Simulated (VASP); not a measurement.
# KRbBr2: structure and properties in VASP

Wanted: the relaxed cell of KRbBr2 and its properties. The steps: rough relaxation of the start cell, full relaxation (PBEsol), density, ELF and potential (PBEsol), bands along the symmetry lines (PBEsol), density of states (PBEsol) and elastic constants (PBEsol). The cell is invented: it takes the structure of a Materials Project entry for KRbCl2 (space group 166 there), with some of its atoms replaced by other elements, volume scaled by an estimate. It may not be a known or stable phase.

Main program and level: VASP 6.6.1; PBEsol; plane waves and PAW (Rb_sv, Br, K_sv); invented cell.

Most raw output is cut from this account.

## (1) Starting point

Before any relaxation, the start is as follows. It takes space group R-3m (No. 166, trigonal). Conventional cell: a = 4.691 Å, b = 4.691 Å, c = 23.053 Å, α = 90.00°, β = 90.00°, γ = 120.00°. Rb has 6 Br at 3.38 Å nearest. Nearest to Br lie 3 K at 3.27 Å and 3 Rb at 3.38 Å. Nearest to K lie 6 Br at 3.27 Å. It derives from KRbCl2. it takes the structure of a Materials Project entry for KRbCl2 (space group 166 there), with some of its atoms replaced by other elements, volume scaled by an estimate. Farther neighbours and most contacts between anions are not listed.

## (2) Rough relaxation of the start cell

The start is only an estimate, so a cheap relaxation brings it near a minimum before any careful run. PBEsol restores the gradient expansion of exchange and is tuned for the cells of solids.

The input, INCAR:

```
SYSTEM = KRbBr2
PREC = Normal
ENCUT = 400
EDIFF = 1E-05
NELM = 60
ISMEAR = 0
SIGMA = 0.05
LREAL = .FALSE.
ALGO = Fast
GGA = PS
NBANDS = 22
LORBIT = 11
LWAVE = .FALSE.
LCHARG = .FALSE.
KPAR = 2
IBRION = 2
NSW = 40
ISIF = 3
EDIFFG = -0.04
```

The input, POSCAR:

```
KRbBr2
1.0
    2.3452710000      1.3540430000      7.6843260000
   -2.3452710000      1.3540430000      7.6843260000
    0.0000000000     -2.7080860000      7.6843260000
Rb Br K
1 2 1
Direct
    0.5000000000      0.5000000000      0.5000000000
    0.7459299300      0.7459299300      0.7459299300
    0.2540700700      0.2540700700      0.2540700700
    0.0000000000      0.0000000000      0.0000000000
```

The input, KPOINTS:

```
Automatic mesh
0
Gamma
4 4 4
0 0 0
```

PAW data sets: Rb_sv, Br and K_sv (PBE family, release 64).

Launch:

```
mpirun -np 2 vasp_std
```

Run time: 80 s. Hardware: 2 MPI ranks of AMD EPYC 7571, shared host; peak memory 0.45 GiB; 2.6 min of CPU time.

The gap is read on the k-mesh alone, so it is an upper bound where the band edges lie off the mesh. This relaxation is a rough one on cheap settings, only to bring the start near its minimum. The PAW data sets were made with PBE, which is usual practice but a small mismatch for other functionals. The run keeps the 12 symmetry operations of its start, so it cannot find a distortion of lower symmetry.

Relaxation path:

```csv
step,energy less that of the first step (eV),largest force (eV/Å),pressure (GPa),volume (Å³)
1,0.0000,0.0041,0.42,146.41
2,-0.0039,0.0072,0.20,148.45
3,-0.0051,0.0099,0.00,150.39
```

```csv
"conventional cell, symmetrised",before,after,change
a (Å),4.691,4.733,+0.9 %
b (Å),4.691,4.733,+0.9 %
c (Å),23.053,23.256,+0.9 %
volume (Å³/atom),36.60,37.60,+2.7 %
```

Final coordinates:

```xyz
4
Lattice="2.3665 1.3663 7.7520 -2.3665 1.3663 7.7520 0.0000 -2.7326 7.7520" Properties=species:S:1:pos:R:3 pbc="T T T"
Rb    0.0000    0.0000   11.6280
Br    0.0000    0.0000   17.3477
Br    0.0000    0.0000    5.9082
K     0.0000    0.0000    0.0000
```

This step gave:

```yaml
electrons: 32
bands: 22
irreducible_k_points: 13
symmetry_operations: 12
free_energy_toten: -12.80 eV
fermi_energy: -1.466 eV
pressure: -8.57e-4 GPa
metallic: no
valence_top_at_k: 0, 0, 0
conduction_bottom_at_k: 0, 0, 0
least_direct_gap_at_k: 0, 0, 0
scf_cycles_over_all_ionic_steps: 30
gap_on_the_k_mesh: 4.255 eV
least_direct_gap_on_the_k_mesh: 4.255 eV
```

It ends with a largest force of 0.010 eV/Å and a pressure of 0.00 GPa.

## (3) Full relaxation (PBEsol)

Properties are meant for the cell that this level of theory prefers, so cell and atoms are relaxed first (ISIF = 3) until forces and stress are small; EDIFFG sets the threshold.

The input, INCAR:

```
SYSTEM = KRbBr2
PREC = Accurate
ENCUT = 400
EDIFF = 1E-06
NELM = 100
ISMEAR = 0
SIGMA = 0.05
LREAL = .FALSE.
ALGO = Normal
GGA = PS
NBANDS = 22
LORBIT = 11
LWAVE = .FALSE.
LCHARG = .FALSE.
KPAR = 2
IBRION = 2
NSW = 60
ISIF = 3
EDIFFG = -0.01
```

The input, POSCAR:

```
KRbBr2
1.0
    2.3665265569      1.3663149057      7.7519669447
   -2.3665265569      1.3663149057      7.7519669447
    0.0000000000     -2.7326298115      7.7519669447
Rb Br K
1 2 1
Direct
    0.5000000000      0.5000000000      0.5000000000
    0.7459465853      0.7459465853      0.7459465853
    0.2540534147      0.2540534147      0.2540534147
    0.0000000000      0.0000000000      0.0000000000
```

The input, KPOINTS:

```
Automatic mesh
0
Gamma
6 6 6
0 0 0
```

Launch:

```
mpirun -np 2 vasp_std
```

Run time: 3.4 min. Hardware: 2 MPI ranks; peak memory 0.81 GiB; 6.6 min of CPU time.

Little changed from the start: no atom moved by 0.005 Å and no cell edge by 0.1 %.

This step gave:

```yaml
irreducible_k_points: 32
free_energy_toten: -12.81 eV
fermi_energy: -1.572 eV
pressure: -0.002571 GPa
scf_cycles_over_all_ionic_steps: 14
```

It ends with a largest force of 0.009 eV/Å and a pressure of 0.00 GPa.

## (4) Density, ELF and potential (PBEsol)

The relaxed cell gets a fresh self-consistent run, on a basis set for its own volume, to fix the density and to check the remaining stress.

Edit INCAR of step 3 so:

```diff
@@ -13,7 +13,5 @@
 LWAVE = .FALSE.
-LCHARG = .FALSE.
-KPAR = 2
-IBRION = 2
-NSW = 60
-ISIF = 3
-EDIFFG = -0.01
+LCHARG = .TRUE.
+ISIF = 2
+LELF = .TRUE.
+LVHAR = .TRUE.
```

POSCAR is that of step 3.

KPOINTS is that of step 3.

Launch:

```
mpirun -np 2 vasp_std
```

It took 3.8 min on 2 MPI ranks; peak memory 0.55 GiB; 7.4 min of CPU time.

This step gave:

* SCF cycles: 14

Valence electrons inside each PAW sphere by angular momentum. Sphere charges, by row:

```csv
atom,s (e),p (e),d (e),tot (e)
Rb1,1.939,5.354,0.025,7.318
Br2,1.592,3.282,0.001,4.875
Br3,1.592,3.282,0.001,4.875
K4,1.956,5.566,0.025,7.547
```

ELF in the ac plane of the conventional cell at fractional y = 0.000, with atoms of Rb and Br and K within 0.2 Å of it. It is the smooth field of the valence electrons, not physical close to the nuclei.

Ten even steps from '_' (0.01) to '@' (0.87), each cell a mean:
```
##%%##--__..::::::__..++%%%%
....__..==**##%%##++::____..
______..::--======--::______
____________......__________
##**==::____..::..__..--++##
%%@@@@%%**::______==##@@@@%%
%%@@@@@@**::______==##@@@@%%
##**++::____________..==**##
____________________________
______::==****##**++--..____
==--::__::==**##**--....::==
##@@@@**..____..____==%%@@%%
%%@@%%++..__......__--##@@%%
--::....--++####**==..__..::
______..--++++++++==::______
..________________________..
%%%%**--..__________::++##%%
##@@@@@@##::____..++%%@@@@%%
@@@@@@%%==..______--**@@@@@@
**++--..__..::::..____::==++
____________......__________
______..--==++++++==::..____
--::....--**######==..__..::
##%%%%==____......__..**%%##
```
Columns run along a (4.7 Å), rows up along c (23.3 Å), edges of the conventional cell, whose origin can differ from the input's. Atoms in or near the plane, at fractional coordinates: Rb at (0.00, 0.50), Br at (0.00, 0.75), Br at (0.00, 0.25), K at (0.00, 0.00).

Electrostatic potential energy in the ac plane of the conventional cell at fractional y = 0.000, with atoms of Rb and Br and K within 0.2 Å of it. With pseudopotentials it is smooth inside the atoms' cores, unlike the true potential.

Ten even steps from '_' (-35 eV) to '@' (6 eV), each cell a mean:
```
++**##%%@@@@@@@@@@@@@@%%**++
@@@@@@@@@@@@@@@@@@@@@@@@@@@@
@@@@@@@@@@@@@@@@@@@@@@@@@@@@
@@@@@@@@@@@@@@@@@@@@@@@@@@@@
@@@@@@@@@@@@@@@@@@@@@@@@@@@@
__..++@@@@@@@@@@@@@@@@##--..
__..++@@@@@@@@@@@@@@@@##::..
@@@@@@@@@@@@@@@@@@@@@@@@@@@@
@@@@@@@@@@@@@@@@@@@@@@@@@@@@
@@@@@@@@@@@@@@@@@@@@@@@@@@@@
%%%%@@@@@@@@@@@@@@@@@@@@@@%%
--==**%%@@@@@@@@@@@@%%##++==
==++##%%@@@@@@@@@@@@%%##**++
@@@@@@@@@@@@@@@@@@@@@@@@@@@@
@@@@@@@@@@@@@@@@@@@@@@@@@@@@
@@@@@@@@@@@@@@@@@@@@@@@@@@@@
%%@@@@@@@@@@@@@@@@@@@@@@@@%%
____==%%@@@@@@@@@@@@@@##..__
::--**@@@@@@@@@@@@@@@@%%==::
@@@@@@@@@@@@@@@@@@@@@@@@@@@@
@@@@@@@@@@@@@@@@@@@@@@@@@@@@
@@@@@@@@@@@@@@@@@@@@@@@@@@@@
%%@@@@@@@@@@@@@@@@@@@@@@@@%%
++++##%%@@@@@@@@@@@@@@##**++
```
Columns run along a (4.7 Å; values clipped at the 3rd and 97th percentile), rows up along c (23.3 Å), edges of the conventional cell, whose origin can differ from the input's. Atoms in or near the plane, at fractional coordinates: Rb at (0.00, 0.50), Br at (0.00, 0.75), Br at (0.00, 0.25), K at (0.00, 0.00).

Valence density in the ac plane of the conventional cell at fractional y = 0.000, with atoms of Rb and Br and K within 0.2 Å of it. It is the smooth field of the valence electrons, not physical close to the nuclei.

Ten steps, logarithmic in the rise over the least value, from '0' (0.0 e/Å³) to '9' (3.2 e/Å³), each cell a mean:
```
98631111112579
21112233321112
00011233221000
00001222210000
43221122111234
67653100124676
67653100124676
43321111111234
00001122210000
00012333321000
43211223221234
88742100013688
88642111113578
32112233321122
00012233321000
00001122110000
54321111112345
57753100124676
67642100123567
32211122211123
00001222210000
00012233321000
33212233321123
99741111112589
```
Columns run along a (4.7 Å), rows up along c (23.3 Å), edges of the conventional cell, whose origin can differ from the input's. Atoms in or near the plane, at fractional coordinates: Rb at (0.00, 0.50), Br at (0.00, 0.75), Br at (0.00, 0.25), K at (0.00, 0.00).

In this run the pressure is 0.00 GPa, small enough to go on.

## (5) Bands along the symmetry lines (PBEsol)

The mesh alone shows little of the dispersion and can miss band extrema, so KPOINTS_OPT adds a path through the symmetry points after the self-consistent cycle.

The input, INCAR:

```
SYSTEM = KRbBr2
PREC = Accurate
ENCUT = 400
EDIFF = 1E-06
NELM = 100
ISMEAR = 0
SIGMA = 0.05
LREAL = .FALSE.
ALGO = Normal
GGA = PS
NBANDS = 30
LORBIT = 11
LWAVE = .FALSE.
LCHARG = .FALSE.
KPAR = 2
```

POSCAR is that of step 4.

KPOINTS is that of step 4.

The input, KPOINTS_OPT:

```
Line mode
16
Line-mode
Reciprocal
  0.00000000   0.00000000   0.00000000 GAMMA
  0.50000000   0.00000000   0.00000000 L

  0.50000000   0.00000000   0.00000000 L
  0.50000000   0.18737697  -0.18737697 B1

  0.81262303   0.50000000   0.18737697 B
  0.50000000   0.50000000   0.50000000 Z

  0.50000000   0.50000000   0.50000000 Z
  0.00000000   0.00000000   0.00000000 GAMMA

  0.00000000   0.00000000   0.00000000 GAMMA
  0.34368849   0.00000000  -0.34368849 X

  0.65631151   0.34368849   0.00000000 Q
  0.50000000   0.50000000   0.00000000 F

  0.50000000   0.50000000   0.00000000 F
  0.65631151   0.65631151   0.18737697 P1

  0.65631151   0.65631151   0.18737697 P1
  0.50000000   0.50000000   0.50000000 Z

  0.50000000   0.00000000   0.00000000 L
  0.81262303   0.34368849   0.34368849 P
```

Launch:

```
mpirun -np 2 vasp_std
```

Run time: 15 min. Hardware: 2 MPI ranks; peak memory 0.95 GiB; 29 min of CPU time.

Spin-orbit coupling is off here; it would split degenerate levels, and it lifts a valence top of Br p states by about 0.1 eV.

This step gave:

- bands: 30
- Fermi energy: -1.466 eV
- pressure: -0.002153 GPa
- least gap on mesh and path: 4.255 eV
- least direct gap on mesh and path: 4.255 eV

Electronic bands along the path, in eV, zero at the valence-band top; v1 is the highest filled band, c1 the lowest empty one:

```csv
point,v4,v3,v2,v1,c1,c2,c3,c4
Γ,-0.37,-0.01,-0.01,0.00,4.26,6.56,7.18,7.35
0.47 of the way,-0.45,-0.36,-0.14,-0.12,5.30,6.64,7.00,7.55
L,-0.50,-0.36,-0.33,-0.25,6.24,6.60,7.20,7.52
0.47 of the way,-0.46,-0.42,-0.36,-0.33,6.66,6.97,7.21,7.36
B1,-0.55,-0.47,-0.35,-0.30,6.66,6.75,7.65,7.73
jump to B,-0.55,-0.47,-0.35,-0.30,6.66,6.75,7.65,7.73
0.53 of the way,-0.29,-0.28,-0.23,-0.19,6.11,6.29,6.52,6.57
Z,-0.21,-0.21,-0.18,-0.18,5.47,5.62,6.86,7.56
0.47 of the way,-0.31,-0.24,-0.07,-0.07,4.70,6.28,7.00,7.56
Γ,-0.37,-0.01,-0.01,0.00,4.26,6.56,7.18,7.35
0.47 of the way,-0.46,-0.38,-0.23,-0.16,5.63,6.81,7.18,7.29
X,-0.55,-0.47,-0.37,-0.31,6.64,6.96,7.38,7.91
jump to Q,-0.55,-0.47,-0.37,-0.31,6.64,6.96,7.38,7.91
0.47 of the way,-0.46,-0.42,-0.34,-0.25,5.93,6.74,7.55,7.75
F,-0.37,-0.36,-0.24,-0.23,5.57,6.59,7.08,7.93
0.53 of the way,-0.37,-0.37,-0.24,-0.23,5.60,6.61,7.06,7.91
P1,-0.38,-0.37,-0.25,-0.23,5.66,6.66,7.02,7.85
0.47 of the way,-0.31,-0.25,-0.20,-0.18,6.06,6.09,6.35,7.10
Z,-0.21,-0.21,-0.18,-0.18,5.47,5.62,6.86,7.56
jump to L,-0.50,-0.36,-0.33,-0.25,6.24,6.60,7.20,7.52
0.53 of the way,-0.43,-0.36,-0.31,-0.24,5.93,6.71,7.13,7.65
P,-0.38,-0.37,-0.25,-0.23,5.66,6.66,7.02,7.85
```

Of the projections kept (Rb, Br, K), the largest for each band there; the rest of the weight can lie on other orbitals:

```csv
point,v4,v3,v2,v1,c1,c2,c3,c4
Γ,Br 0.98,Br 0.98,Br 0.98,Br 0.98,Br 0.55,Br 0.47,Rb 0.57,Rb 0.45
L,Br 0.97,Br 0.97,Br 0.95,Br 0.97,Rb 0.60,K 0.59,Br 0.56,Br 0.56
B1,Br 0.95,Br 0.95,Br 0.97,Br 0.96,Br 0.39,Br 0.40,Br 0.51,Br 0.51
B,Br 0.95,Br 0.95,Br 0.97,Br 0.96,Br 0.39,Br 0.40,Br 0.51,Br 0.51
Z,Br 0.98,Br 0.98,Br 0.98,Br 0.98,Br 0.65,Br 0.61,Rb 0.61,K 0.64
Γ,Br 0.98,Br 0.98,Br 0.98,Br 0.98,Br 0.55,Br 0.47,Rb 0.57,Rb 0.45
```

The path finds the gap of the mesh within 0.02 eV, so the mesh comes close to both band edges.

## (6) Density of states (PBEsol)

Here the states are counted by energy and projected on the atoms. The mesh is finer than in the run before.

Edit INCAR of step 5 so:

```diff
@@ -5,3 +5,3 @@
 NELM = 100
-ISMEAR = 0
+ISMEAR = -5
 SIGMA = 0.05
@@ -15 +15,2 @@
 KPAR = 2
+NEDOS = 2001
```

POSCAR is that of step 5.

The input, KPOINTS:

```
Automatic mesh
0
Gamma
8 8 8
0 0 0
```

Launch:

```
mpirun -np 2 vasp_std
```

Wall time 9.1 min (2 MPI ranks); peak memory 0.96 GiB; 18 min of CPU time.

Numbers from this step:

- irreducible k-points: 65
- Fermi energy: -1.770 eV
- pressure: -0.002273 GPa

The density of states has structure finer than the step of the table below, so its rows give means over 0.5 eV, whole bins alone (the curve runs from -12.0 to 8.19 eV). Peaks (eV: height): total -11.13: 56.4, -11.02: 36.1, -8.51: 56.5, -0.31: 32.1; Br p -0.88: 8.88, -0.68: 5.29, -0.31: 18.2; Rb d -0.35: 0.0967, 6.65: 0.321, 7.13: 0.353, 7.37: 0.399; K d -0.31: 0.105, 7.13: 0.415, 7.57: 0.303; Rb p -8.51: 49.2.

States under -12.0 eV and over 8.2 eV are left out; flat bands give spikes narrower than the energy grid, so sums over such rows miss the true count of states. Table of density of states by energy, zero at the valence-band top; means over each step; values in states/eV/cell:

```csv
energy (eV),total,Br p,Rb d,K d,Rb p,Br s,K p
-11.5,0,0,0,0,0,0,0
-11.0,11.9,0.00906,4.4e-5,2.2e-5,0.00764,0.448,10.5
-10.5,0,0,0,0,0,0,0
-10.0,0,0,0,0,0,0,0
-9.5,0,0,0,0,0,0,0
-9.0,0,0,0,0,0,0,0
-8.5,11.7,0.0287,1.1e-5,4.0e-5,10.2,0.0836,0.00408
-8.0,0,0,0,0,0,0,0
-7.5,0,0,0,0,0,0,0
-7.0,0,0,0,0,0,0,0
-6.5,0,0,0,0,0,0,0
-6.0,0,0,0,0,0,0,0
-5.5,0,0,0,0,0,0,0
-5.0,0,0,0,0,0,0,0
-4.5,0,0,0,0,0,0,0
-4.0,0,0,0,0,0,0,0
-3.5,0,0,0,0,0,0,0
-3.0,0,0,0,0,0,0,0
-2.5,0,0,0,0,0,0,0
-2.0,0,0,0,0,0,0,0
-1.5,0,0,0,0,0,0,0
-1.0,4.89,2.41,0.00857,0.00563,0.0235,0.00338,0.0165
-0.5,15.3,8.41,0.0354,0.0350,0.147,0.00318,0.0915
0.0,4.53,2.64,0.00621,0.00832,0.0417,2.2e-4,0.0176
0.5,0,0,0,0,0,0,0
1.0,0,0,0,0,0,0,0
1.5,0,0,0,0,0,0,0
2.0,0,0,0,0,0,0,0
2.5,0,0,0,0,0,0,0
3.0,0,0,0,0,0,0,0
3.5,0,0,0,0,0,0,0
4.0,0,0,0,0,0,0,0
4.5,0.0971,0.00300,7.8e-6,2.9e-5,3.0e-4,0.00793,2.3e-4
5.0,0.298,0.0158,6.2e-4,6.1e-4,0.00204,0.0224,0.00160
5.5,0.663,0.0375,0.0113,0.00886,0.00562,0.0368,0.00472
6.0,2.22,0.0846,0.114,0.0715,0.0165,0.0564,0.0122
6.5,4.49,0.170,0.235,0.123,0.0623,0.102,0.0514
7.0,4.24,0.251,0.225,0.216,0.0326,0.0757,0.0290
7.5,3.76,0.347,0.215,0.226,0.0215,0.0452,0.0198
```

The gap on this mesh is 4.26 eV. In the top eV of the valence band the largest shares in the PAW spheres are Br p 55 %. The rest lies in smaller channels or between the spheres.

## (7) Elastic constants (PBEsol)

IBRION = 6 with ISIF = 3 strains the cell both ways at fixed fractional positions, and adds the ions' share afterwards from the force constants. Stress converges slowly with the basis, so the cutoff is raised.

The input, INCAR:

```
SYSTEM = KRbBr2
PREC = Accurate
ENCUT = 500
EDIFF = 1E-07
NELM = 100
ISMEAR = 0
SIGMA = 0.05
LREAL = .FALSE.
ALGO = Normal
GGA = PS
NBANDS = 22
LORBIT = 11
LWAVE = .FALSE.
LCHARG = .FALSE.
KPAR = 2
IBRION = 6
NFREE = 2
POTIM = 0.015
ISIF = 3
NSW = 1
```

POSCAR is that of step 6.

The input, KPOINTS:

```
Automatic mesh
0
Gamma
6 6 6
0 0 0
```

Launch:

```
mpirun -np 2 vasp_std
```

It took 52 min on 2 MPI ranks.

The run was stopped at its time limit, by a STOPCAR file.

More ranks or a longer limit would be the way on.

## (8) Outcome

* relaxed volume: 37.60 Å³/atom
* relaxed conventional cell a, b, c: 4.733, 4.733, 23.256 Å; angles 90.0, 90.0, 120.0°
* space group after relaxing, within 0.02 Å: R-3m (No. 166)
* band gap: 4.26 eV, direct
* gap among the points of the DOS mesh alone, an upper bound: 4.26 eV

What this shows: With PBEsol, KRbBr2 relaxes to 37.60 Å³/atom in space group R-3m (held by the symmetry of the run) and has a direct gap of 4.26 eV. Not obtained: elastic constants (PBEsol), because the run hit its time limit. Bands along the symmetry lines (PBEsol): The path shows a direct gap of 4.26 eV (valence top at Γ, conduction bottom at Γ). Semilocal functionals usually underestimate gaps. Spin-orbit coupling is left out; it would split some degenerate bands. No search among competing phases was made. All values are for a static lattice at zero temperature.

[Lines on the potential files, build, host, timing and source positions are cut from VASP's logs without a mark.]

[Logs are printed without paths, hosts, clocks, repeated set-up lines and the standing remarks that a program may print on its own settings, such as how far it seeks lower states.]

[Hosts, paths, dates, database ids (printed as entryN), source tags and the programs' standing remarks are cut or masked in the printed files.]

[A measured line is paired with the nearest computed mode of its activity, which favours agreement.]

[In band tables of VASP the shares of atoms and orbitals are scaled to a sum of 1 inside the atoms' spheres.]
